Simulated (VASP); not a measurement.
# Gap, carriers and strain in MoS2, part 4 of 11

Aim: the gap of MoS2, the masses at its band edges and their response to strain. The start is a computed cell from the Materials Project.

VASP 6.6.1, plane waves and PAW; the level of theory is named at each step.

So far, least gap on mesh and path (eV): step 3 (bands on a dense mesh, PBEsol) 1.55; step 5 (bands with spin-orbit coupling, PBEsol, spin-orbit coupling) 1.54.

## 7. Dielectric tensor, Born charges and zone-centre modes

This step: PBEsol; plane waves and PAW (Mo_sv, S) (VASP 6.6.1).

Perturbation theory gives the screening, the Born charges and the zone-centre modes; it wants a tight threshold.

Input file INCAR:

```
SYSTEM = MoS2
PREC = Accurate
ENCUT = 400
EDIFF = 1E-08
NELM = 100
ISMEAR = 0
SIGMA = 0.02
LREAL = .FALSE.
ALGO = Normal
GGA = PS
NBANDS = 19
LASPH = .TRUE.
LORBIT = 11
LWAVE = .FALSE.
LCHARG = .FALSE.
KPAR = 4
IBRION = 8
LEPSILON = .TRUE.
```

Input file POSCAR:

```
MoS2
1.0
    3.1841259980      0.0000000000      0.0000000000
   -1.5920629990      2.7575340030      0.0000000000
    0.0000000000      0.0000000000     17.3346000000
Mo S
1 2
Direct
    0.0000000000      0.0000000000      0.0000000000
    0.3333333330      0.6666666670      0.0890605251
    0.3333333330      0.6666666670      0.9109394749
```

Input file KPOINTS:

```
Automatic mesh
0
Gamma
14 14 4
0 0 0
```

The projector-augmented-wave data sets are Mo_sv and S (PBE family, release 64).

Started as:

```console
$ mpirun -np 4 vasp_std
```

Output:

```text
[... set-up lines as in an earlier step ...]
 entering main loop
       N       E                     dE             d eps       ncg     rms          rms(c)
DAV:   1     0.128368465690E+03    0.12837E+03   -0.11224E+04  3688   0.935E+02
DAV:   2    -0.160776779382E+02   -0.14445E+03   -0.14162E+03  3650   0.234E+02
DAV:   3    -0.247886623994E+02   -0.87110E+01   -0.86460E+01  3621   0.502E+01
DAV:   4    -0.249208981403E+02   -0.13224E+00   -0.13185E+00  3451   0.651E+00
DAV:   5    -0.249240603692E+02   -0.31622E-02   -0.31617E-02  3700   0.976E-01    0.250E+01
DAV:   6    -0.237948185350E+02    0.11292E+01   -0.10880E+01  2992   0.204E+01    0.875E+00
DAV:   7    -0.236004929406E+02    0.19433E+00   -0.50297E+00  2945   0.129E+01    0.593E+00
DAV:   8    -0.234093351936E+02    0.19116E+00   -0.95717E-01  3086   0.604E+00    0.158E+00
DAV:   9    -0.234099383356E+02   -0.60314E-03   -0.41717E-02  3533   0.121E+00    0.811E-01
DAV:  10    -0.234063310334E+02    0.36073E-02   -0.20058E-02  3101   0.921E-01    0.138E-01
DAV:  11    -0.234060662145E+02    0.26482E-03   -0.80168E-04  3143   0.197E-01    0.531E-02
DAV:  12    -0.234059649664E+02    0.10125E-03   -0.25755E-04  3472   0.885E-02    0.272E-02
DAV:  13    -0.234058729314E+02    0.92035E-04   -0.24152E-04  3568   0.650E-02    0.585E-02
DAV:  14    -0.234059816021E+02   -0.10867E-03   -0.89525E-05  3504   0.499E-02    0.157E-02
DAV:  15    -0.234060165457E+02   -0.34944E-04   -0.10157E-05  3327   0.179E-02    0.875E-03
DAV:  16    -0.234060489850E+02   -0.32439E-04   -0.22477E-05  3391   0.180E-02    0.531E-03
DAV:  17    -0.234060785979E+02   -0.29613E-04   -0.14881E-06  3454   0.716E-03    0.311E-03
DAV:  18    -0.234061306230E+02   -0.52025E-04   -0.25903E-06  3299   0.632E-03    0.435E-03
DAV:  19    -0.234061451719E+02   -0.14549E-04   -0.90359E-07  3444   0.468E-03    0.142E-03
DAV:  20    -0.234061553567E+02   -0.10185E-04   -0.63697E-07  3316   0.220E-03    0.828E-04
DAV:  21    -0.234061576195E+02   -0.22628E-05   -0.12911E-07  3102   0.923E-04    0.578E-04
DAV:  22    -0.234061579593E+02   -0.33973E-06   -0.11679E-08  2826   0.432E-04    0.169E-04
DAV:  23    -0.234061580206E+02   -0.61340E-07   -0.13776E-09  2346   0.162E-04    0.346E-05
DAV:  24    -0.234061580322E+02   -0.11624E-07   -0.17151E-10  1991   0.606E-05    0.294E-05
DAV:  25    -0.234061580336E+02   -0.13506E-08   -0.26614E-11  1857   0.269E-05
   1 F= -.23406158E+02 E0= -.23406158E+02  d E =-.615444E-16
 Linear response reoptimize wavefunctions to high precision
DAV:   1    -0.234061580338E+02   -0.19509E-09    0.19629E-12  1881   0.147E-05
DAV:   2    -0.234061580338E+02    0.10004E-10    0.13968E-11  1863   0.654E-06
 Linear response G [H, r] |phi>, progress :
  Direction:   1
       N       E                     dE             d eps       ncg     rms
RMM:   1    -0.126378674606E+03   -0.12638E+03    0.19333E+02  5121   0.183E+02
RMM:   2    -0.117216201158E+03    0.91625E+01   -0.60550E+01  4474   0.433E+01
RMM:   3    -0.117870935410E+03   -0.65473E+00   -0.31464E+00  5088   0.102E+01
RMM:   4    -0.117890897197E+03   -0.19962E-01   -0.27156E-01  5374   0.235E+00
RMM:   5    -0.117891016663E+03   -0.11947E-03   -0.26941E-02  5683   0.712E-01
RMM:   6    -0.117891045903E+03   -0.29240E-04   -0.37991E-03  5776   0.240E-01
RMM:   7    -0.117891018860E+03    0.27043E-04   -0.26158E-04  5814   0.520E-02
RMM:   8    -0.117891018529E+03    0.33101E-06   -0.25769E-05  5857   0.172E-02
RMM:   9    -0.117891018957E+03   -0.42843E-06   -0.50443E-05  5672   0.582E-03
RMM:  10    -0.117891018869E+03    0.88184E-07   -0.77657E-06  5610   0.275E-03
RMM:  11    -0.117891018934E+03   -0.64644E-07   -0.39265E-05  5075   0.190E-03
RMM:  12    -0.117891018893E+03    0.41307E-07    0.71607E-06  4861   0.166E-03
RMM:  13    -0.117891018908E+03   -0.15414E-07   -0.12360E-05  4352   0.158E-03
RMM:  14    -0.117891018884E+03    0.23537E-07    0.44056E-06  3975   0.156E-03
RMM:  15    -0.117891018882E+03    0.28484E-08    0.20049E-06  3755   0.156E-03
 Linear response G [H, r] |phi>, progress :
  Direction:   2
       N       E                     dE             d eps       ncg     rms
RMM:   1    -0.127857066244E+03   -0.12786E+03    0.15698E+02  5111   0.184E+02
RMM:   2    -0.122142292050E+03    0.57148E+01   -0.59497E+01  4483   0.431E+01
RMM:   3    -0.122813620154E+03   -0.67133E+00   -0.31608E+00  5055   0.103E+01
RMM:   4    -0.122839103694E+03   -0.25484E-01   -0.24613E-01  5378   0.231E+00
RMM:   5    -0.122839477809E+03   -0.37412E-03   -0.20717E-02  5619   0.714E-01
RMM:   6    -0.122839613167E+03   -0.13536E-03   -0.28083E-03  5729   0.244E-01
RMM:   7    -0.122839635333E+03   -0.22166E-04   -0.91645E-05  5818   0.531E-02
RMM:   8    -0.122839642818E+03   -0.74850E-05    0.36853E-05  5847   0.172E-02
RMM:   9    -0.122839645704E+03   -0.28863E-05   -0.48375E-05  5611   0.589E-03
RMM:  10    -0.122839646380E+03   -0.67592E-06   -0.40757E-05  5501   0.275E-03
RMM:  11    -0.122839646707E+03   -0.32700E-06    0.28359E-05  5112   0.191E-03
RMM:  12    -0.122839646828E+03   -0.12064E-06   -0.70655E-06  4746   0.166E-03
RMM:  13    -0.122839646823E+03    0.54146E-08    0.16984E-05  4253   0.159E-03
RMM:  14    -0.122839646832E+03   -0.91100E-08   -0.15839E-05  3852   0.157E-03
RMM:  15    -0.122839646816E+03    0.16092E-07    0.10372E-05  3673   0.157E-03
 Linear response G [H, r] |phi>, progress :
  Direction:   3
       N       E                     dE             d eps       ncg     rms
RMM:   1    -0.129075155462E+03   -0.12908E+03    0.23019E+02  4960   0.187E+02
RMM:   2    -0.120136074938E+03    0.89391E+01   -0.58768E+01  4505   0.414E+01
RMM:   3    -0.120751103024E+03   -0.61503E+00   -0.35784E+00  5108   0.102E+01
RMM:   4    -0.120766096741E+03   -0.14994E-01   -0.23584E-01  5179   0.249E+00
RMM:   5    -0.120765967200E+03    0.12954E-03   -0.24153E-02  5350   0.768E-01
RMM:   6    -0.120766001545E+03   -0.34345E-04   -0.33208E-03  5389   0.265E-01
RMM:   7    -0.120766003026E+03   -0.14811E-05   -0.28605E-04  5425   0.619E-02
RMM:   8    -0.120766002613E+03    0.41316E-06   -0.20686E-04  5382   0.203E-02
RMM:   9    -0.120766003000E+03   -0.38662E-06   -0.15083E-04  5160   0.644E-03
RMM:  10    -0.120766003056E+03   -0.55852E-07   -0.10052E-04  5045   0.335E-03
RMM:  11    -0.120766003056E+03   -0.98851E-10   -0.40794E-05  4652   0.237E-03
RMM:  12    -0.120766003033E+03    0.22855E-07   -0.42032E-05  4310   0.213E-03
RMM:  13    -0.120766003044E+03   -0.10790E-07   -0.61168E-05  3763   0.205E-03
RMM:  14    -0.120766003057E+03   -0.13618E-07   -0.12376E-05  3411   0.204E-03
RMM:  15    -0.120766003061E+03   -0.38854E-08   -0.16952E-05  3240   0.203E-03
[...]
RMM:  21    -0.182981719110E+00    0.12654E-06    0.16608E-06  4041   0.114E-04    0.962E-06
 change of polarisation eV/A/(eV/A) component  3 :     0.000     0.000     0.347
 dielectric tensor                  component  3 :     0.000     0.000     1.412
 Linear response DOF=           4
 Linear response progress:
  Degree of freedom:   1/  4
       N       E                     dE             d eps       ncg     rms          rms(c)
RMM:   1    -0.774169750079E+00   -0.77417E+00    0.36444E+00 12447   0.202E+01
RMM:   2    -0.569590671387E+00    0.20458E+00   -0.27625E-01 17154   0.346E+00    0.194E-01
RMM:   3    -0.568450081910E+00    0.11406E-02   -0.80568E-03 21722   0.539E-01    0.106E-01
RMM:   4    -0.567231524907E+00    0.12186E-02   -0.83392E-04 24901   0.174E-01    0.364E-02
RMM:   5    -0.567042975709E+00    0.18855E-03   -0.84651E-05 26054   0.513E-02    0.727E-03
RMM:   6    -0.567123014257E+00   -0.80039E-04   -0.22488E-05 23831   0.179E-02    0.191E-03
RMM:   7    -0.567155860483E+00   -0.32846E-04   -0.11066E-05 25097   0.724E-03    0.948E-04
RMM:   8    -0.567159434509E+00   -0.35740E-05   -0.50392E-06 25705   0.316E-03    0.401E-04
RMM:   9    -0.567156567430E+00    0.28671E-05   -0.17641E-06 25107   0.173E-03    0.137E-04
RMM:  10    -0.567159723022E+00   -0.31556E-05   -0.11045E-06 24090   0.925E-04    0.501E-05
RMM:  11    -0.567160566192E+00   -0.84317E-06   -0.44308E-07 26417   0.487E-04    0.307E-05
RMM:  12    -0.567160888173E+00   -0.32198E-06   -0.31813E-07 27037   0.276E-04    0.211E-05
RMM:  13    -0.567161574870E+00   -0.68670E-06   -0.14590E-07 24284   0.198E-04    0.534E-06
RMM:  14    -0.567161447250E+00    0.12762E-06   -0.86644E-08 24208   0.119E-04    0.401E-06
RMM:  15    -0.567161526695E+00   -0.79445E-07   -0.38311E-08 26031   0.877E-05    0.201E-06
RMM:  16    -0.567161559029E+00   -0.32334E-07   -0.21680E-08 26488   0.694E-05    0.163E-06
RMM:  17    -0.567161579132E+00   -0.20103E-07   -0.24740E-08 25425   0.601E-05    0.117E-06
RMM:  18    -0.567161618231E+00   -0.39099E-07   -0.87639E-09 25467   0.559E-05    0.186E-07
RMM:  19    -0.567161613850E+00    0.43803E-08   -0.11437E-08 21213   0.516E-05    0.404E-07
 first order change of Fermi-energy  -0.22215E-03
 force on displaced ion       1 direction 1 : -20.331  -0.000   0.000
 Born effective charge ion    1 direction 1 :  -1.047   0.000   0.000
 Linear response progress:
  Degree of freedom:   2/  4
       N       E                     dE             d eps       ncg     rms          rms(c)
RMM:   1    -0.947813062513E+00   -0.94781E+00    0.41589E+00  3823   0.204E+01
RMM:   2    -0.748693623917E+00    0.19912E+00   -0.28660E-01  5045   0.329E+00    0.200E-01
RMM:   3    -0.747052158455E+00    0.16415E-02   -0.71542E-03  5738   0.523E-01    0.122E-01
RMM:   4    -0.745646502377E+00    0.14057E-02   -0.71525E-04  6624   0.169E-01    0.623E-02
RMM:   5    -0.745215449085E+00    0.43105E-03   -0.86215E-05  7336   0.527E-02    0.114E-02
RMM:   6    -0.745314395728E+00   -0.98947E-04   -0.11123E-05  6016   0.170E-02    0.473E-03
RMM:   7    -0.745347488275E+00   -0.33093E-04    0.14507E-06  6462   0.674E-03    0.172E-03
RMM:   8    -0.745358604004E+00   -0.11116E-04    0.13301E-06  6914   0.268E-03    0.832E-04
RMM:   9    -0.745360010891E+00   -0.14069E-05    0.50824E-08  7014   0.993E-04    0.230E-04
RMM:  10    -0.745360838267E+00   -0.82738E-06    0.27008E-07  6303   0.611E-04    0.128E-04
RMM:  11    -0.745360483327E+00    0.35494E-06    0.13306E-07  6281   0.384E-04    0.148E-04
RMM:  12    -0.745359832305E+00    0.65102E-06   -0.60770E-08  6277   0.258E-04    0.823E-05
RMM:  13    -0.745360019050E+00   -0.18674E-06    0.42383E-08  6146   0.227E-04    0.246E-05
RMM:  14    -0.745360286206E+00   -0.26716E-06    0.54460E-08  6587   0.173E-04    0.173E-05
RMM:  15    -0.745360333525E+00   -0.47318E-07    0.47455E-08  6612   0.109E-04    0.132E-05
RMM:  16    -0.745360388480E+00   -0.54956E-07    0.54132E-08  6773   0.103E-04    0.393E-06
RMM:  17    -0.745360365976E+00    0.22504E-07    0.38496E-08  7005   0.650E-05    0.305E-06
RMM:  18    -0.745360350957E+00    0.15019E-07    0.20236E-08  6415   0.594E-05    0.159E-06
RMM:  19    -0.745360357523E+00   -0.65667E-08    0.18258E-08  6382   0.535E-05    0.448E-07
 first order change of Fermi-energy  -0.16415E+01
 force on displaced ion       1 direction 3 :   0.000  -0.000 -30.636
 Born effective charge ion    1 direction 3 :   0.000   0.000  -0.112
 Linear response progress:
  Degree of freedom:   3/  4
       N       E                     dE             d eps       ncg     rms          rms(c)
RMM:   1    -0.106393903671E+00   -0.10639E+00   -0.12698E-01 37228   0.178E+00
RMM:   2    -0.919336749823E-01    0.14460E-01   -0.11621E-02 25393   0.551E-01    0.125E-01
RMM:   3    -0.922862572065E-01   -0.35258E-03   -0.46536E-04 25804   0.122E-01    0.707E-02
RMM:   4    -0.925390527334E-01   -0.25280E-03   -0.65304E-05 26327   0.485E-02    0.147E-02
RMM:   5    -0.925229055806E-01    0.16147E-04   -0.35849E-06 27832   0.104E-02    0.593E-03
RMM:   6    -0.925005840185E-01    0.22322E-04   -0.53903E-07 27341   0.402E-03    0.190E-03
RMM:   7    -0.925105983927E-01   -0.10014E-04    0.16201E-08 26167   0.139E-03    0.510E-04
RMM:   8    -0.925098869779E-01    0.71141E-06    0.48800E-08 28242   0.357E-04    0.145E-04
RMM:   9    -0.925089041067E-01    0.98287E-06   -0.38626E-09 27358   0.153E-04    0.264E-05
RMM:  10    -0.925089886647E-01   -0.84558E-07   -0.52473E-08 28236   0.714E-05    0.981E-06
RMM:  11    -0.925090244933E-01   -0.35829E-07   -0.95592E-10 28462   0.526E-05    0.551E-06
RMM:  12    -0.925090820095E-01   -0.57516E-07    0.13243E-08 27443   0.510E-05    0.161E-06
RMM:  13    -0.925090711360E-01    0.10873E-07    0.10069E-08 27161   0.453E-05    0.692E-07
RMM:  14    -0.925090673082E-01    0.38279E-08    0.27666E-09 23431   0.445E-05    0.313E-07
 first order change of Fermi-energy   0.27223E-02
 force on displaced ion       2 direction 1 :  -9.773   0.000   0.000
 Born effective charge ion    2 direction 1 :   0.524   0.000   0.000
 Linear response progress:
  Degree of freedom:   4/  4
       N       E                     dE             d eps       ncg     rms          rms(c)
RMM:   1    -0.168744224425E+00   -0.16874E+00   -0.11872E-01  8325   0.187E+00
RMM:   2    -0.151644903294E+00    0.17099E-01   -0.14463E-02  5661   0.597E-01    0.350E-01
RMM:   3    -0.151722561299E+00   -0.77658E-04   -0.11179E-03  5300   0.179E-01    0.254E-01
RMM:   4    -0.151880505094E+00   -0.15794E-03   -0.36288E-04  5272   0.109E-01    0.546E-02
RMM:   5    -0.151864684819E+00    0.15820E-04   -0.15387E-04  5224   0.745E-02    0.281E-02
RMM:   6    -0.151880908278E+00   -0.16223E-04   -0.95305E-06  5572   0.200E-02    0.672E-03
RMM:   7    -0.151884452596E+00   -0.35443E-05   -0.61719E-07  6110   0.519E-03    0.286E-03
RMM:   8    -0.151887624162E+00   -0.31716E-05   -0.14189E-07  5836   0.142E-03    0.973E-04
RMM:   9    -0.151891055389E+00   -0.34312E-05   -0.11192E-07  5499   0.935E-04    0.358E-04
RMM:  10    -0.151893668099E+00   -0.26127E-05   -0.10618E-07  6015   0.495E-04    0.311E-04
RMM:  11    -0.151896233724E+00   -0.25656E-05   -0.11251E-07  5844   0.531E-04    0.168E-04
RMM:  12    -0.151897458116E+00   -0.12244E-05   -0.20303E-07  5988   0.302E-04    0.539E-05
RMM:  13    -0.151897954071E+00   -0.49595E-06   -0.15356E-07  6268   0.204E-04    0.261E-05
RMM:  14    -0.151897935014E+00    0.19056E-07   -0.88933E-08  6553   0.183E-04    0.387E-05
RMM:  15    -0.151897833844E+00    0.10117E-06   -0.18172E-07  6483   0.171E-04    0.978E-06
RMM:  16    -0.151897887136E+00   -0.53293E-07   -0.18241E-07  6263   0.855E-05    0.564E-06
RMM:  17    -0.151897888533E+00   -0.13972E-08   -0.10024E-07  6315   0.691E-05    0.466E-06
RMM:  18    -0.151897883405E+00    0.51287E-08   -0.77908E-08  5919   0.621E-05    0.129E-06
 first order change of Fermi-energy  -0.48329E-01
 force on displaced ion       2 direction 3 :   0.000   0.000 -17.298
 Born effective charge ion    2 direction 3 :   0.000   0.000   0.056
 Born effective charges drift removed
 Linear response finished
```

Elapsed: 32 min, on 4 MPI ranks of AMD EPYC 7R43, shared host; peak memory 6.4 GiB.

[end of part 4 of 11]

[Lines on the potential files, build, host, timing and source positions are cut from VASP's logs without a mark.]

[Logs are printed without paths, hosts, clocks, repeated set-up lines and the standing remarks that a program may print on its own settings, such as how far it seeks lower states.]

[Hosts, paths, dates, database ids (printed as entryN), source tags and the programs' standing remarks are cut or masked in the printed files.]

[In band tables of VASP the shares of atoms and orbitals are scaled to a sum of 1 inside the atoms' spheres.]
